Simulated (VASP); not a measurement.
# Quasiparticle energies of GaSe in VASP, part 3 of 3

Aim: the quasiparticle gap of GaSe, and what it costs to get it. The cell has space group P6_3/mmc. The start is a cell from a database of measured crystal structures.

VASP 6.6.1, plane waves and PAW; the level of theory is named at each step.

So far, quasiparticle gap on the mesh (eV): step 3 (G0W0, ENCUTGW 80, bands in the sums 320) 1.82; step 5 (G0W0, ENCUTGW 110, bands in the sums 512) 1.91; step 7 (G0W0, ENCUTGW 140, bands in the sums 728) 1.98.

The database entry behind the starting cell differs from later determinations by our own check (a about 0.4 % short), so it need not match the best structure at ambient conditions.

**8. G0W0, one more run**

Level of this step: G0W0 on PBE; plane waves and PAW (Ga_d_GW, Se_GW) (VASP).

This run repeats the step with a slip in the input.

Contents of INCAR:

```
SYSTEM = GaSe
PREC = Accurate
ENCUT = 430
ISMEAR = 0
SIGMA = 0.01
LREAL = .FALSE.
GGA = PE
NBANDS = 728
ALGO = EVGW0
NELMGW = 1
ENCUTGW = 140
NOMEGA = 48
PRECFOCK = Fast
NBANDSGW = 48
LWAVE = .FALSE.
LCHARG = .FALSE.
NCORE = 2
```

Contents of POSCAR:

```
GaSe
1.0
    3.7420000000      0.0000000000      0.0000000000
   -1.8710000000      3.2406670610      0.0000000000
    0.0000000000      0.0000000000     15.9190000000
Ga Se
4 4
Direct
    0.3333333333      0.6666666667      0.1770000000
    0.6666666667      0.3333333333      0.6770000000
    0.3333333333      0.6666666667      0.3230000000
    0.6666666667      0.3333333333      0.8230000000
    0.3333333333      0.6666666667      0.6000000000
    0.6666666667      0.3333333333      0.1000000000
    0.3333333333      0.6666666667      0.9000000000
    0.6666666667      0.3333333333      0.4000000000
```

Contents of KPOINTS:

```
Automatic mesh
0
Gamma
6 6 1
0 0 0
```

The projector-augmented-wave data sets are Ga_d_GW and Se_GW (PBE family, release 64).

Command:

```bash
> mpirun -np 8 vasp_std
```

The log of the run:

```text
[banner, memory and clock lines left out]
running    8 mpi-ranks, on    1 nodes
[...]
|                                                                             |
|           W    W    AA    RRRRR   N    N  II  N    N   GGGG   !!!           |
|           W    W   A  A   R    R  NN   N  II  NN   N  G    G  !!!           |
|           W    W  A    A  R    R  N N  N  II  N N  N  G       !!!           |
|           W WW W  AAAAAA  RRRRR   N  N N  II  N  N N  G  GGG   !            |
|           WW  WW  A    A  R   R   N   NN  II  N   NN  G    G                |
|           W    W  A    A  R    R  N    N  II  N    N   GGGG   !!!           |
|                                                                             |
|     The default for ENCUTGWSOFT is different in this version of VASP.       |
|     please manually set ENCUTGWSOFT =140 in the INCAR file.                 |
|                                                                             |

 LDA part: xc-table for (Slater+PW92), standard interpolation
 found WAVECAR, reading the header
 POSCAR, INCAR and KPOINTS ok, starting setup
[...]
reading WAVECAR
 the WAVECAR file was read successfully
 initial charge from wavefunction
 available memory per node:     80.58 GB, setting MAXMEM to     82509

 The Fermi energy was updated, please check that it is located mid-gap
 values below the HOMO (VB) or above the LUMO (CB) will cause erroneous energies
 E-fermi :   3.9295

 calculate exact exchange contribution
 the WAVEDER file was read successfully
energies w=
    0.000    0.000    0.514    0.000    1.025    0.000    1.533    0.000
    2.034    0.000    2.529    0.000    3.015    0.000    3.493    0.000
    3.961    0.000    4.421    0.000    4.873    0.000    5.318    0.000
    5.756    0.000    6.188    0.000    6.618    0.000    7.044    0.000
    7.470    0.000    7.897    0.000    8.327    0.000    8.762    0.000
    9.204    0.000    9.655    0.000   10.119    0.000   10.598    0.000
   11.095    0.000   11.615    0.000   12.162    0.000   12.741    0.000
   13.359    0.000   14.022    0.000   14.740    0.000   15.525    0.000
   16.388    0.000   17.349    0.000   18.429    0.000   19.657    0.000
   21.071    0.000   22.723    0.000   24.684    0.000   27.054    0.000
   29.984    0.000   33.702    0.000   38.576    0.000   45.241    0.000
   54.894    0.000   70.085    0.000   97.394    0.000  160.597    0.000
|                                                                             |
|     EEEEEEE  RRRRRR   RRRRRR   OOOOOOO  RRRRRR      ###     ###     ###     |
|     E        R     R  R     R  O     O  R     R     ###     ###     ###     |
|     E        R     R  R     R  O     O  R     R     ###     ###     ###     |
|     EEEEE    RRRRRR   RRRRRR   O     O  RRRRRR       #       #       #      |
|     E        R   R    R   R    O     O  R   R                               |
|     E        R    R   R    R   O     O  R    R      ###     ###     ###     |
|     EEEEEEE  R     R  R     R  OOOOOOO  R     R     ###     ###     ###     |
|                                                                             |
|     VASP internal routines have requested a change of the k-point set.      |
|     Unfortunately, this is only possible if NPAR=number of nodes.           |
|     Please remove the tag NPAR from the INCAR file and restart the          |
|     calculation.                                                            |
|                                                                             |
|       ---->  I REFUSE TO CONTINUE WITH THIS SICK JOB ... BYE!!! <----       |
|                                                                             |

1
1
1
1
1
1
1
1
```

The job ended after 63 s (8 MPI ranks of AMD EPYC 7R43, shared host).

The input was rejected at the start.

VASP's message: “VASP internal routines have requested a change of the k-point set. Unfortunately, this is only possible if NPAR=number of nodes.”. No number of this run is used.

Settings moved from the usual: NCORE = 2.

**9. Summary**

This step: GW series: G0W0 on PBE; plane waves and PAW (VASP 6.6.1).

This step runs nothing: it gathers the runs above.

Numbers from this step:

- gap extrapolated to a complete basis: 2.092 eV
- direct gap extrapolated to a complete basis: 2.264 eV

Cost is wall time times ranks on a shared host, with the step that makes the empty bands. GW runs:

| level | bands | ENCUTGW (eV) | NOMEGA | k mesh | starting gap (eV) | quasiparticle gap (eV) | direct gap (eV) | cost (core minutes) |
| --- | --- | --- | --- | --- | --- | --- | --- | --- |
| G0W0 | 320 | 80 | 48 | 6x6x1 | 1.184 | 1.817 | 2.2 | 71.08 |
| G0W0 | 512 | 110 | 48 | 6x6x1 | 1.184 | 1.915 | 2.223 | 120.3 |
| G0W0 | 728 | 140 | 48 | 6x6x1 | 1.184 | 1.976 | 2.237 | 183.8 |

**10. What came out**

| Quantity | Value |
| --- | --- |
| G0W0 on PBE, 728 bands, ENCUTGW 140 eV, NOMEGA 48, mesh 6×6×1 | 1.184 → 1.976 eV |
| G0W0 on PBE, 320 bands, ENCUTGW 80 eV, NOMEGA 48, mesh 6×6×1 | 1.184 → 1.817 eV |
| gap at a complete basis (linear in ENCUTGW^-3/2) | 2.09 eV |

G0W0 gives a quasiparticle gap of 1.976 eV on the mesh, 0.79 eV over the PBE gap on the same mesh. The steps of the series move the gap by +98, +61 meV; the last costs 1.5 times the one before. The last step lies outside a tolerance of 30 meV, picked for this account, and the last two together move the gap by +159 meV. Extrapolated from the last three points to a complete basis, the gap is 2.09 eV, +116 meV from the dearest run. The extrapolation removes the error of the response basis alone, at this mesh, ENCUT and data set. In the run G0W0 on PBE with 728 bands, ENCUTGW 140 eV and the 6×6×1 mesh, the band edges change places after GW: the least gap now runs from band 38 at Γ to band 39 at (0.333, 0.333, 0), while the states that bound the starting gap (band 38 at Γ, band 39 at Γ) lie 2.237 eV apart. In Ga_d_GW the d shell is in the valence without all the semicore s and p states of the same shell; those stay frozen in the core, and how far that moves the GW gap wasn't tested here. Spin-orbit coupling is left out; with Ga and Se in the cell it can split or shift band edges, by an amount that depends on which atoms form them and isn't tested here. Not tabulated here, as repeats of values shown or as unfit to read for their mesh, reference level or band range: eps2 curves (empty bands); eps1 curves and static values (empty bands); gaps (empty bands). The run with bands split over cores isn't used: GW needs NCORE = 1.

[Lines on the potential files, build, host, timing and source positions are cut from VASP's logs without a mark.]

[Logs are printed without paths, hosts, clocks, repeated set-up lines and the standing remarks that a program may print on its own settings, such as how far it seeks lower states.]

[Hosts, paths, dates, database ids (printed as entryN), source tags and the programs' standing remarks are cut or masked in the printed files.]

[Pressures printed for these runs are not shown converged in the cutoff: they can be off by several GPa and have the wrong sign.]

[In band tables of VASP the shares of atoms and orbitals are scaled to a sum of 1 inside the atoms' spheres.]
